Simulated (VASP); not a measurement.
# SrMg (Pm-3m) in VASP: single point with r2SCAN

Aim: the single point of SrMg with r2SCAN.

All numbers are computed with VASP 6.6.1; they aren't measurements. Logs are shortened: lines on timing, memory, paths and dates and some standing lists are left out, and cuts for length are marked.

**1. The cell of the first run**

It takes space group Pm-3m (No. 221, cubic). The conventional cell has a = 3.929 Å, b = 3.929 Å, c = 3.929 Å, α = 90.00°, β = 90.00°, γ = 90.00°. Mg (site symmetry m-3m) has 8 Sr at 3.40 Å and 6 Mg at 3.93 Å within 4.5 Å. Within 4.5 Å of Sr (site symmetry m-3m) lie 8 Mg at 3.40 Å and 6 Sr at 3.93 Å.

**2. Single point, r2SCAN**

Contents of POSCAR:

```
SrMg
1.0
    3.9289080000      0.0000000000      0.0000000000
    0.0000000000      3.9289080000      0.0000000000
    0.0000000000      0.0000000000      3.9289080000
Mg Sr
1 1
Direct
    0.0000000000      0.0000000000      0.0000000000
    0.5000000000      0.5000000000      0.5000000000
```

Contents of INCAR.step1:

```
SYSTEM = SrMg
ALGO     = Normal         ! electronic algorithm
EDIFF    = 1E-4           ! SCF threshold, eV
ENCUT    = 520            ! plane-wave cutoff, eV
GGA      = PE             ! functional
ISMEAR   = 1              ! smearing method
LASPH    = .TRUE.         ! aspherical terms in the spheres
LCHARG   = .FALSE.        ! write CHGCAR
LREAL    = .FALSE.        ! projectors in reciprocal space
LWAVE    = .TRUE.         ! write WAVECAR
NBANDS   = 13             ! bands
NELM     = 80             ! most SCF steps
PREC     = Accurate       ! precision mode
SIGMA    = 0.136          ! smearing width, eV
```

Contents of INCAR.step2:

```
SYSTEM = SrMg
ALGO     = Normal         ! electronic algorithm
EDIFF    = 1E-6           ! SCF threshold, eV
ENCUT    = 520            ! plane-wave cutoff, eV
ISIF     = 2              ! what is computed and relaxed
ISMEAR   = 1              ! smearing method
ISTART   = 1            
LASPH    = .TRUE.         ! aspherical terms in the spheres
LCHARG   = .FALSE.        ! write CHGCAR
LMIXTAU  = .TRUE.       
LREAL    = .FALSE.        ! projectors in reciprocal space
LWAVE    = .FALSE.        ! write WAVECAR
METAGGA  = R2SCAN         ! meta-GGA
NBANDS   = 13             ! bands
NELM     = 80             ! most SCF steps
PREC     = Accurate       ! precision mode
SIGMA    = 0.136          ! smearing width, eV
```

Contents of KPOINTS:

```
k-points
0
G
  9 9 9
  0 0 0
```

Potentials or basis: VASP PAW PBE potentials, release 64 (Mg, Sr_sv).

Launch:

```
cat potpaw_PBE.64/Mg/POTCAR potpaw_PBE.64/Sr_sv/POTCAR > POTCAR
cp INCAR.step1 INCAR
mpirun -np 1 vasp_std > vasp.out
cp INCAR.step2 INCAR
mpirun -np 1 vasp_std > vasp.out
```

OUTCAR:

```text
SYSTEM = SrMg
   EDIFF = 1E-6
   ENCUT = 520
   ISIF = 2
   ISMEAR = 1
   ISTART = 1
   LASPH = .TRUE.
   LREAL = .FALSE.
   METAGGA = R2SCAN
   NELM = 80
   PREC = Accurate

 ion  position               nearest neighbor table
   1  0.000  0.000  0.000-   2 3.40   2 3.40   2 3.40   2 3.40   2 3.40   2 3.40   2 3.40   2 3.40

   2  0.500  0.500  0.500-   1 3.40   1 3.40   1 3.40   1 3.40   1 3.40   1 3.40   1 3.40   1 3.40

  LATTYP: Found a simple cubic cell.
 ALAT       =     3.9289080000

  Lattice vectors:

 A1 = (   3.9289080000,   0.0000000000,   0.0000000000)
 A2 = (   0.0000000000,   3.9289080000,   0.0000000000)
 A3 = (   0.0000000000,   0.0000000000,   3.9289080000)

Analysis of symmetry for initial positions (statically):
=====================================================================
 Subroutine PRICEL returns:
 Original cell was already a primitive cell.

 Routine SETGRP: Setting up the symmetry group for a
 simple cubic supercell.

 Subroutine GETGRP returns: Found 48 space group operations
 (whereof 48 operations were pure point group operations)
 out of a pool of 48 trial point group operations.

The static configuration has the point symmetry O_h .

Analysis of symmetry for dynamics (positions and initial velocities):
=====================================================================
 Subroutine PRICEL returns:
 Original cell was already a primitive cell.

 Routine SETGRP: Setting up the symmetry group for a
 simple cubic supercell.

 Subroutine GETGRP returns: Found 48 space group operations
 (whereof 48 operations were pure point group operations)
 out of a pool of 48 trial point group operations.

The dynamic configuration has the point symmetry O_h .

 Subroutine INISYM returns: Found 48 space group operations
 (whereof 48 operations are pure point group operations),
 and found     1 'primitive' translations

----------------------------------------------------------------------------------------

                                     Primitive cell

  volume of cell :      60.6479

  direct lattice vectors                    reciprocal lattice vectors
     3.928908000  0.000000000  0.000000000     0.254523649  0.000000000  0.000000000
     0.000000000  3.928908000  0.000000000     0.000000000  0.254523649  0.000000000
     0.000000000  0.000000000  3.928908000     0.000000000  0.000000000  0.254523649

  length of vectors
     3.928908000  3.928908000  3.928908000     0.254523649  0.254523649  0.254523649

  position of ions in fractional coordinates (direct lattice)
     0.000000000  0.000000000  0.000000000
     0.500000000  0.500000000  0.500000000

  ion indices of the primitive-cell ions
   primitive index   ion index
                 1           1
                 2           2

----------------------------------------------------------------------------------------

 KPOINTS: k-points

Automatic generation of k-mesh.
 Grid dimensions read from file:
 generate k-points for:    9    9    9

 Generating k-lattice:

  Cartesian coordinates                     Fractional coordinates (reciprocal lattice)
     0.028280405  0.000000000  0.000000000     0.111111111  0.000000000  0.000000000
     0.000000000  0.028280405  0.000000000     0.000000000  0.111111111  0.000000000
     0.000000000  0.000000000  0.028280405     0.000000000  0.000000000  0.111111111

  Length of vectors
     0.028280405  0.028280405  0.028280405

  Shift w.r.t. Gamma in fractional coordinates (k-lattice)
     0.000000000  0.000000000  0.000000000

 Subroutine IBZKPT returns following result:
 ===========================================

 Found     35 irreducible k-points:

 Following reciprocal coordinates:
            Coordinates               Weight
  0.000000  0.000000  0.000000      1.000000
  0.111111  0.000000  0.000000      6.000000
  0.222222  0.000000  0.000000      6.000000
  0.333333  0.000000  0.000000      6.000000
  0.444444  0.000000  0.000000      6.000000
  0.111111  0.111111  0.000000     12.000000
[... 16 lines left out ...]
  0.333333  0.333333  0.111111     24.000000
  0.444444  0.333333  0.111111     48.000000
 [... further k-points ...]
   k-points           NKPTS =     35   k-points in BZ     NKDIM =     35   number of bands    NBANDS=     13
   number of dos      NEDOS =    301   number of ions     NIONS =      2
   total plane-waves  NPLWV =  27000
   dimension x,y,z NGX =    30 NGY =   30 NGZ =   30
   dimension x,y,z NGXF=    60 NGYF=   60 NGZF=   60
   ions per type =               1   1
   NGX,Y,Z   is equivalent  to a cutoff of  12.69, 12.69, 12.69 a.u.
   NGXF,Y,Z  is equivalent  to a cutoff of  25.39, 25.39, 25.39 a.u.
 SYSTEM =  SrMg
   PREC   = accura    normal or accurate (medium, high low for compatibility)
   ISTART =      1    job   : 0-new  1-cont  2-samecut
   ICHARG =      0    charge: 1-file 2-atom 10-const
   ISPIN  =      1    spin polarized calculation?
   LNONCOLLINEAR =      F non collinear calculations
   LSORBIT =      F    spin-orbit coupling
   LASPH  =      T    aspherical Exc in radial PAW
   ENCUT  =  520.0 eV  38.22 Ry    6.18 a.u.   7.31  7.31  7.31*2*pi/ulx,y,z
   NELM   =     80;   NELMIN=  2; NELMDL=  0     # of ELM steps
   EDIFF  = 0.1E-05   stopping-criterion for ELM
   LREAL  =      F    real-space projection
   EDIFFG = 0.1E-04   stopping-criterion for IOM
   NSW    =      0    number of steps for IOM
   IBRION =     -1    ionic relax: 0-MD 1-quasi-New 2-CG
   NFREE  =      0    steps in history (QN), initial steepest desc. (CG)
   ISIF   =      2    stress and relaxation
   ISYM   =      2    0-nonsym 1-usesym 2-fastsym
   POTIM  = 0.5000    time-step for ionic-motion
   TEBEG  =    0.0;   TEEND  =   0.0 temperature during run
   PSTRESS=    0.0 pullay stress
   NELECT =      12.0000    total number of electrons
   NUPDOWN=      -1.0000    fix difference up-down
   EMIN   =  10.00;   EMAX   =-10.00  energy-range for DOS
   EFERMI =   0.00;   METHOD = LEGACY
   ISMEAR =     1;   SIGMA  =   0.14  broadening in eV -4-tet -1-fermi 0-gaus
   EFERMI_NEDOS =   21; number of points for ismear=-14 and -15
   IALGO  =     38    algorithm
   IMIX   =      4    mixing-type and parameters
     AMIX     =   0.40;   BMIX     =  1.00
     AMIX_MAG =   1.60;   BMIX_MAG =  1.00
  volume/ion in A,a.u.               =      30.32       204.64
  Fermi-wavevector in a.u.,A,eV,Ry     =   0.953960  1.802723 12.381835  0.910039
  Thomas-Fermi vector in A             =   2.082663
   LORBIT       =      0    0 simple, 1 ext, 2 COOP (PROOUT), +10 PAW based schemes
   METAGGA = R2SCAN    functional components
   LHFCALC =     F    Hartree Fock is set to
   AEXX    =    0.0000 exact exchange contribution
   IVDW    =     0    specifies the selected vdW correction
   LEPSILON=     F    determine dielectric tensor
   LRPA    =     F    only Hartree local field effects (RPA)
 non-spin polarized calculation
 Methfessel and Paxton  Order N= 1 SIGMA  =   0.14
  energy-cutoff  :      520.00
  volume of cell :       60.65
 maximum number of plane-waves:      1651
 NGX is ok and might be reduce to    30
   NGX = 15   NGY = 15   NGZ = 15

 number of electron      12.0000000 magnetization

 Free energy of the ion-electron system (eV)
  ---------------------------------------------------
  ext. energy  EPLUGINS =         0.00000000
  ---------------------------------------------------
  free energy    TOTEN  =       -19.14446954 eV

  energy without entropy =      -19.14263383  energy(sigma->0) =      -19.14385764

 E-fermi :   2.6739     XC(G=0):  -9.0569

 val. band max:        2.6607485077   @ k =   0.4444   0.4444   0.1111
 cond. band min:       2.6863302018   @ k =   0.3333   0.3333   0.2222
 fundamental gap:      0.0255816941
 Fermi energy:         2.6739038264

 k-point     1 :       0.0000    0.0000    0.0000
  band No.  band energies     occupation
      1     -34.2844      2.00000
      2     -15.6219      2.00000
      3     -15.6219      2.00000
      4     -15.6219      2.00000
      5      -2.7805      2.00000
      6       3.5569     -0.00000
      7       3.5569     -0.00000
      8       7.3102      0.00000
      9       7.3102      0.00000
     10       7.3102      0.00000
     11       8.2085      0.00000
     12       8.2085      0.00000
     13       8.2085      0.00000

 k-point     2 :       0.1111    0.0000    0.0000
  band No.  band energies     occupation
      1     -34.2824      2.00000
      2     -15.6559      2.00000
      3     -15.6187      2.00000
      4     -15.6187      2.00000
      5      -2.6211      2.00000
      6       3.3978     -0.00000
      7       3.6528     -0.00000
      8       6.8072      0.00000
      9       6.8072      0.00000
     10       7.1533      0.00000
     11       8.2552      0.00000
     12       8.7358      0.00000
     13       8.7358      0.00000

 k-point     3 :       0.2222    0.0000    0.0000
  band No.  band energies     occupation
      1     -34.2776      2.00000
      2     -15.7407      2.00000
      3     -15.6108      2.00000
      4     -15.6108      2.00000
      5      -2.1604      2.00000
      6       2.7751      0.05155
      7       3.9263     -0.00000
      8       6.1290      0.00000
      9       6.1290      0.00000
     10       7.2916      0.00000
     11       8.3793      0.00000
     12       9.5190      0.00000
     13       9.5190      0.00000
[... 305 lines left out ...]
 k-point    23 :       0.3333    0.3333    0.1111
  band No.  band energies     occupation
      1     -34.2585      2.00000
      2     -15.8027      2.00000
      3     -15.7935      2.00000
      4     -15.6126      2.00000
      5      -0.3550      2.00000
      6       2.3187      2.00139
      7       2.8499     -0.06958
      8       4.9858     -0.00000
      9       5.6268      0.00000
     10       6.4684      0.00000
     11       9.2806      0.00000
     12       9.3139      0.00000
     13      10.0035      0.00000

 k-point    24 :       0.4444    0.3333    0.1111
  band No.  band energies     occupation
      1     -34.2550      2.00000
      2     -15.8546      2.00000
      3     -15.7886      2.00000
      4     -15.6065      2.00000
      5       0.1200      2.00000
      6       1.8120      2.00000
      7       3.0118     -0.00248
      8       4.5923     -0.00000
      9       5.9124      0.00000
     10       6.3926      0.00000
     11       9.1422      0.00000
     12       9.5275      0.00000
     13       9.9443      0.00000

 [... further k-points ...]
[... 5 lines left out ...]
  --------------------------------------------------------------------------------------
  -------------------------------------------------------------------------------------
  Total        2.1705101      2.1705101      2.1705101      0.0000000      0.0000000      0.0000000
  in kB       57.3398854     57.3398854     57.3398854      0.0000000      0.0000000      0.0000000
  external PRESSURE =      57.3398854 kB  Pullay stress =       0.0000000 kB

 VOLUME and BASIS-vectors are now :
 -----------------------------------------------------------------------------
  energy-cutoff  :      520.00
  volume of cell :       60.65
      direct lattice vectors                 reciprocal lattice vectors
     3.928908000  0.000000000  0.000000000     0.254523649  0.000000000  0.000000000
     0.000000000  3.928908000  0.000000000     0.000000000  0.254523649  0.000000000
     0.000000000  0.000000000  3.928908000     0.000000000  0.000000000  0.254523649

 POSITION                                       TOTAL-FORCE (eV/Angst)
 -----------------------------------------------------------------------------------
      0.00000      0.00000      0.00000         0.000000      0.000000      0.000000
      1.96445      1.96445      1.96445         0.000000      0.000000      0.000000
 -----------------------------------------------------------------------------------
    total drift:                                0.000000      0.000000      0.000000

  FREE ENERGIE OF THE ION-ELECTRON SYSTEM (eV)
  ---------------------------------------------------
  free  energy   TOTEN  =       -19.1444695376 eV

  energy  without entropy=      -19.1426338347  energy(sigma->0) =      -19.14385764
```

It took 35 s on 1 thread of AMD EPYC 9R45 (Zen 5), shared host; peak memory 0.16 GiB.

What came out:

| Property | Result |
| --- | --- |
| Free energy | -19.1445 eV |
| Pressure | 5.7 GPa |
| Band gap on the k mesh | zero (band 6 reaches 3.56 eV, above the bottom of band 7 at 1.91 eV) |

Caveat: the PAW data sets were made with another functional, which shifts forces and pressure a little.
